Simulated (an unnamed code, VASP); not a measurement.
# BaO: VASP beside the unnamed code, part 2 of 2

Wanted: the spread between two codes on one cell, functional and k mesh. The cell is taken from a series of runs on this material, whose earlier steps may have relaxed, scaled, displaced or heated it; both programs get it as it stands.

VASP 6.6.1 and the unnamed code.

So far: Starting point; VASP: relaxation of cell and atoms, LDA, spin-orbit coupling.

### 3. The unnamed code: relaxation of cell and atoms, LDA, spin-orbit coupling

Level of this step: the unnamed code beside VASP: Kohn-Sham DFT, plane waves, LDA, spin-orbit coupling (unnamed code).

The unnamed code runs on its fully relativistic PAW (standard-fr) files.

The same cell, functional (in two slightly different forms), mesh and smearing now go to the unnamed code, which takes its cutoff from its data sets.

input.yaml reads:

```yaml
crystal:
  lattice:
    - [0.0, 2.7903917095, 2.7903917095]
    - [2.7903917095, 0.0, 2.7903917095]
    - [2.7903917095, 2.7903917095, 0.0]
  atoms:
    - { symbol: Ba, position: [0.0, 0.0, 0.0] }
    - { symbol: O, position: [0.5, 0.5, 0.5] }
kpoints:
  mp_grid: { grid: [8, 8, 8] }
hamiltonian:
  xc: lda
  pseudopotentials: { kind: paw_fr }
scf:
  occupations: { method: gaussian, width: 0.02 }
output:
  forces: true
  stress: true
  eigenvalues: true
magnetization:
  noncollinear: true
  spin_orbit: true
relax:
  adjacent_minimum: "off"
  f_tol: 0.005
  max_steps: 60
  cell: { stress_tol: 0.03 }
```

On the command line:

```console
$ dft run input.yaml --threads 4 --pin off --max-ram 8192MiB --backend cpu --events-out ev --progress --plain --runs-dir out
```

Numbers of over 12 decimals in the logs are rounded to 6 here.

Log:

```text
Engine: dft, aarch64-unknown-linux-gnu
Pseudopotentials: kind: paw_fr
Pseudopotential: Ba, paw_fr, valence charge 10, recommended cutoff 420 eV (normal), Ba.paw#standard-fr
Pseudopotential: O, paw_fr, valence charge 6, recommended cutoff 420 eV (normal), O.paw#standard-fr
Functional definition: SPW92
  exchange = slater_x
  correlation = pw_c
non-collinear run that drives no moment, with spin-orbit: no starting moment large enough to seed its density (crystal.atoms[].spin), no starting occupations that ask for one, no magnetisation constraint and no magnetic field, so the semilocal B_xc is pinned to zero
Crystal: 2 atoms, lattice volume = 43.454 Å³
Basis set: ecut = 420 eV, 869 PW (Γ)
Bands: 24, of which v1, the nominal top of the filled ones, is band 16 counted from 1 (15 counted from 0)
Symmetry: 48 space group operations + 48 with time reversal
Magnetic group: BNS 225.117 (UNI 1619), of the structure as read, at distance tolerance 3.5e-5 Å
k-points: 29 of 512
Projection manifold: j_resolved (fully-relativistic pseudo-atomic orbitals)
Non-local potential: Ba, projectors of the file, l = 0: 3, l = 1: 4, l = 2: 4, l = 3: 4
Non-local potential: O, projectors of the file, l = 0: 2, l = 1: 4, l = 2: 2
PAW form: soft (Blöchl's): semilocal exchange-correlation on the pseudo side does not see the compensation charge
PAW frozen core: Ba, regenerated for the run's functional, and the local potential with it (the file was generated under x = pbe(κ = 0.804, μ = 0.219515), c = pbe(β = 0.066725))
PAW frozen core: O, regenerated for the run's functional, and the local potential with it (the file was generated under x = pbe(κ = 0.804, μ = 0.219515), c = pbe(β = 0.066725))
PAW one-centre angular grid: Ba, 194 points (default); XC on 64 Gauss nodes
PAW one-centre angular grid: O, 110 points (default); XC on 64 Gauss nodes
Initial density: superposition of atomic densities (chi_scale 0.1, normalization cell, long waves kept (reshape's long-wave potential 0.00 eV rms))
Initial wavefunctions: pseudopotential atomic-orbital guess
Functional: x = slater, c = lda
SCF iter   1: F=—  HF=-6342.990807 eV  |F-HF|=—  |Δ(HF+E_count)|=         —  Δρ=1.09e-1  dr2=4.76e0  dr2_m=0.00e0 (ungated)  ethr=3.10e-3  |M|=0.00e0 ∫|m|=0.00e0 μB  |m|>n=0.0e0 m-floor=0.0e0 τ_xc=0.0e0  β_m=0.30  ⟨swp⟩=10.9  Hψ=2466  notcnv=0
preconditioner: auto → none  [insulator: Δε(μ)=0.641 eV  Ē_g=12.660 eV  σ=0.020 eV  W_gap=1.00  n_scr=14 (ndim 8)  ℏωp=21.1 eV  f_vac=0.000  D(μ)=0.00/eV (n_scr^D=0)  ε∞_Penn≈3.8]
SCF iter   2: F=—  HF=-6342.318201 eV  |F-HF|=—  |Δ(HF+E_count)|=   6.73e-1  Δρ=4.23e-2  dr2=1.04e0  dr2_m=0.00e0 (ungated)  ethr=3.10e-3  |M|=0.00e0 ∫|m|=0.00e0 μB  |m|>n=0.0e0 m-floor=0.0e0 τ_xc=0.0e0  β_m=0.26  ⟨swp⟩=3.7  Hψ=909  notcnv=0  defer=100
SCF iter   3: F=—  HF=-6342.129394 eV  |F-HF|=—  |Δ(HF+E_count)|=   1.89e-1  Δρ=1.50e-2  dr2=1.23e-1  dr2_m=0.00e0 (ungated)  ethr=3.10e-3  |M|=0.00e0 ∫|m|=0.00e0 μB  |m|>n=0.0e0 m-floor=0.0e0 τ_xc=0.0e0  β_m=0.59  ⟨swp⟩=2.4  Hψ=487  notcnv=0  defer=100
SCF iter   4: F=—  HF=-6342.135686 eV  |F-HF|=—  |Δ(HF+E_count)|=   6.29e-3  Δρ=6.97e-3  dr2=2.96e-2  dr2_m=0.00e0 (ungated)  ethr=7.68e-4  |M|=0.00e0 ∫|m|=0.00e0 μB  |m|>n=0.0e0 m-floor=0.0e0 τ_xc=0.0e0  β_m=0.55  ⟨swp⟩=2.8  Hψ=555  notcnv=0  defer=96
SCF iter   5: F=—  HF=-6342.129733 eV  |F-HF|=—  |Δ(HF+E_count)|=   5.95e-3  Δρ=1.25e-3  dr2=1.07e-3  dr2_m=0.00e0 (ungated)  ethr=1.85e-4  |M|=0.00e0 ∫|m|=0.00e0 μB  |m|>n=0.0e0 m-floor=0.0e0 τ_xc=0.0e0  β_m=0.78  ⟨swp⟩=2.2  Hψ=450  notcnv=0  defer=96
SCF iter   6: F=—  HF=-6342.129499 eV  |F-HF|=—  |Δ(HF+E_count)|=   2.34e-4  Δρ=3.59e-4  dr2=1.08e-4  dr2_m=0.00e0 (ungated)  ethr=6.66e-6  |M|=0.00e0 ∫|m|=0.00e0 μB  |m|>n=0.0e0 m-floor=0.0e0 τ_xc=0.0e0  β_m=0.77  ⟨swp⟩=2.0  Hψ=395  notcnv=0  defer=96
SCF iter   7: F=—  HF=-6342.129475 eV  |F-HF|=—  |Δ(HF+E_count)|=   2.42e-5  Δρ=1.15e-4  dr2=1.07e-5  dr2_m=0.00e0 (ungated)  ethr=6.72e-7  |M|=0.00e0 ∫|m|=0.00e0 μB  |m|>n=0.0e0 m-floor=0.0e0 τ_xc=0.0e0  β_m=0.89  ⟨swp⟩=2.0  Hψ=344  notcnv=0  defer=96
SCF iter   8: F=—  HF=-6342.129471 eV  |F-HF|=—  |Δ(HF+E_count)|=   3.87e-6  Δρ=7.02e-6  dr2=3.11e-8  dr2_m=0.00e0 (ungated)  ethr=6.25e-10  |M|=0.00e0 ∫|m|=0.00e0 μB  |m|>n=0.0e0 m-floor=0.0e0 τ_xc=0.0e0  β_m=0.88  ⟨swp⟩=11.1  Hψ=2352  notcnv=0
SCF iter   9: F=-6342.129471 eV  HF=-6342.129471 eV  |F-HF|=8.82e-11  |Δ(HF+E_count)|=   1.02e-8  Δρ=4.63e-7  dr2=1.32e-10  dr2_m=0.00e0 (ungated)  ethr=1.94e-10  |M|=0.00e0 ∫|m|=0.00e0 μB  |m|>n=0.0e0 m-floor=0.0e0 τ_xc=0.0e0  ⟨swp⟩=2.2  Hψ=1008  notcnv=0
SCF 1 converged in 9 iterations: F = -6342.129471 eV  dr2 = 1.32e-10
  greatest PAW one-centre occupation: 0.956 electrons in one spin orbital (limit 2), on the Ba atom at site 0 (counted from 0), in its partial waves of l = 0
[...]
SCF iter   5: F=—  HF=-6342.193936 eV  |F-HF|=—  |Δ(HF+E_count)|=   1.81e-9  Δρ=2.35e-6  dr2=1.55e-9  dr2_m=0.00e0 (ungated)  ethr=9.29e-11  |M|=0.00e0 ∫|m|=0.00e0 μB  |m|>n=0.0e0 m-floor=0.0e0 τ_xc=0.0e0  β_m=0.73  ⟨swp⟩=2.5  Hψ=541  notcnv=0
SCF iter   6: F=—  HF=-6342.193936 eV  |F-HF|=—  |Δ(HF+E_count)|=  2.58e-10  Δρ=1.51e-7  dr2=1.08e-11  dr2_m=0.00e0 (ungated)  ethr=9.66e-12  |M|=0.00e0 ∫|m|=0.00e0 μB  |m|>n=0.0e0 m-floor=0.0e0 τ_xc=0.0e0  β_m=0.72  ⟨swp⟩=2.1  Hψ=444  notcnv=0
SCF iter   7: F=-6342.193936 eV  HF=-6342.193936 eV  |F-HF|=3.64e-12  |Δ(HF+E_count)|=  2.73e-12  Δρ=2.09e-8  dr2=1.06e-13  dr2_m=0.00e0 (ungated)  ethr=1.00e-12  |M|=0.00e0 ∫|m|=0.00e0 μB  |m|>n=0.0e0 m-floor=0.0e0 τ_xc=0.0e0  ⟨swp⟩=5.1  Hψ=1339  notcnv=0
SCF 6 converged in 7 iterations: F = -6342.193936 eV  dr2 = 1.06e-13
relax step   6: F+E_penalty+E_count = -6342.19393636 eV  Δ(F+E_penalty+E_count) = +5.584e-3 eV  max|allowed force component| = 1.972e-30 eV/Å  Δτ_max = 0.0000 Å  P = -0.243 GPa  Ω = 40.216 Å³  stress off target by 2.43e-1 GPa  SCF on the basis re-selected at this cell (its energy is not comparable with the rows above)  (7 SCF iters)
[...]
relax step   7: F+E_penalty+E_count = -6342.19430852 eV  Δ(F+E_penalty+E_count) = -3.722e-4 eV  max|allowed force component| = 1.315e-30 eV/Å  Δτ_max = 0.0000 Å  P = +0.002 GPa  Ω = 40.104 Å³  energy of the carried Pulay correction = +2.880e-4 eV  (4 SCF iters, dr2 threshold 1.47e-7 eV, accepted)
[...]
relax step   8: F+E_penalty+E_count = -6342.19409065 eV  Δ(F+E_penalty+E_count) = +2.179e-4 eV  max|allowed force component| = 2.432e-30 eV/Å  Δτ_max = 0.0000 Å  P = -0.005 GPa  Ω = 40.104 Å³  stress off target by 4.64e-3 GPa  SCF on the basis re-selected at this cell (its energy is not comparable with the rows above)  (5 SCF iters)
basis re-selected at this cell: Δ(F+E_penalty+E_count) = +2.179e-4 eV, ΔP = -0.007 GPa vs the last step (what re-selecting the basis moved, of the pressure what is left beyond the Pulay correction that the steps carried, after the strain that the cell walked since its last selection, with what the two solves' SCF thresholds leave and, on support functions, any second-order correction that the steps lacked; it is no m [...]
SCF converged after 5 iterations
Magnetization: |M| = 0.0000 μB,  M = (+0.0000, +0.0000, +0.0000) μB
Absolute magnetization: 0.0000 μB (∫|m|)
  site 0: m = (+0.0000, +0.0000, +0.0000) μB, |m| = 0.0000 μB  (R = 1.12 Å)
  site 1: m = (+0.0000, +0.0000, +0.0000) μB, |m| = 0.0000 μB  (R = 1.12 Å)
Free energy (F): -6342.194091 eV
Harris-Foulkes:  -6342.194091 eV  (|F-HF|=1.82e-12)
Internal energy: -6342.194091 eV  (E = F + TS)
E sigma→0 (E₀):  -6342.194091 eV
Fermi energy:    9.883625 eV
--- Per-component energies (eV) ---
  E_band       = -8.270714
  E_kinetic    = 345.307448
  E_local      = -539.453991  (includes V_loc(G=0)·N_el)
  E_nonlocal   = 110.143344
  E_hartree    = 191.440947
  E_xc         = -241.632388
  E_vxc        = -231.935127  (∫ρ·V_xc dr)
  E_paw        = -5208.868109  (= ΣΔE_a)
  E_vpaw       = -75.216756  (= ΣTr[D̂ρ^β])
  E_aug_tail   = 0.002461  (compensation charges beyond the density's cutoff)
  E_ewald      = -999.514455
  E_core_change = 0.380652  (= ΣΔE_core)
  E_smearing   = -0.000000  (= −TS)
  E_closure    = 0.000000  (closes the sum)
  Σ components = -6342.194091   (vs F -6342.194091, Δ=0.00e0)
--- Forces (eV/Å), atoms counted from 1 ---
  atom   1  Ba     0.00000000    -0.00000000     0.00000000
  atom   2  O      0.00000000    -0.00000000    -0.00000000
  max |Σ_I F_I| component: 1.35e-29 eV/Å
--- Stress (GPa, compression-positive) ---
       -0.004639      -0.000000      -0.000000
       -0.000000      -0.004639      -0.000000
        0.000000      -0.000000      -0.004639
  P = ⅓ Tr σ = -0.0046 GPa (-0.046 kbar)
--- Band table (eV; the first three rows and the last of 29) ---
  k-point 0: bands = [... 12 lower, 8.4162, 8.4162, 8.4162, 8.4162, 12.6207, 12.6207, 13.6213, 13.6213, ... 4 higher]
  k-point 1: bands = [... 12 lower, 8.1542, 8.1542, 8.2077, 8.2077, 13.2354, 13.2354, 13.4477, 13.4477, ... 4 higher]
  k-point 2: bands = [... 12 lower, 7.7249, 7.7249, 7.7638, 7.7638, 13.2416, 13.2416, 14.6771, 14.6771, ... 4 higher]
  k-point 28: bands = [... 12 lower, 8.6245, 8.6245, 8.8677, 8.8677, 13.3869, 13.3869, 13.4090, 13.4090, ... 4 higher]
--- Relaxed structure (6 steps of the walk, 6 accepted, 2 SCFs on fresh bases) ---
  F+E_penalty+E_count = -6342.19409065 eV   max|allowed force component| = 2.432e-30 eV/Å   (the final SCF, on the basis selected at the relaxed cell)
  cell:  # Å, volume = 40.1039 Å³
    - [0, 2.716765, 2.716765]
    - [2.716765, 0, 2.716765]
    - [2.716765, 2.716765, 0]
  atoms:
    - { symbol: Ba, position: [0, 0, 0] }
    - { symbol: O, position: [0.5, 0.5, 0.5] }
```

It took 11 s on 4 threads of Arm Neoverse V2, shared host; peak memory 0.48 GiB.

In the SCF lines HF is the Harris–Foulkes energy and dr2 the Hartree energy of the density residual, in eV; the loop may stop once dr2 is under the threshold and the program's other checks hold. Hψ counts applications of the Hamiltonian.

### 4. Comparison

Known differences besides the potentials themselves: spin-orbit coupling enters by fully relativistic files in the unnamed code and inside the spheres in VASP; the two LDA forms differ slightly; the cutoff is 420 eV in the unnamed code and 600 eV in VASP; VASP's log shows a relativistic correction to its local exchange, the unnamed code's none; the unnamed code adds a Pulay correction to the stress that steers its cell, VASP none. Total energies have different zeros and are not compared.

Compared:

| quantity | unnamed code | VASP | difference |
| --- | --- | --- | --- |
| volume (Å³) | 40.10 | 41.09 | -2.41 % |
| edge a after relaxation, in the typed setting (Å) | 3.842 | 3.873 | -0.81 % |

### 5. Results

* difference in volume (relaxation of cell and atoms, LDA, spin-orbit coupling): -2.4 %

The difference in volume is -2.4 % (relaxation of cell and atoms, LDA, spin-orbit coupling), beyond the 1.2 % picked in this series as the mark of a large difference, as far as the stopping tolerances let one tell. What causes the difference of the relaxation of cell and atoms, LDA, spin-orbit coupling pair stays open here. How closely two codes agree says nothing of how well the functional describes the real material.

[Lines on the potential files, build, host, timing and source positions are cut from VASP's logs without a mark.]

[Logs are printed without paths, hosts, clocks, repeated set-up lines and the standing remarks that a program may print on its own settings, such as how far it seeks lower states.]

[Hosts, paths, dates, database ids (printed as entryN), source tags and the programs' standing remarks are cut or masked in the printed files.]

[VASP runs that did not converge can be left out without a line of their own.]
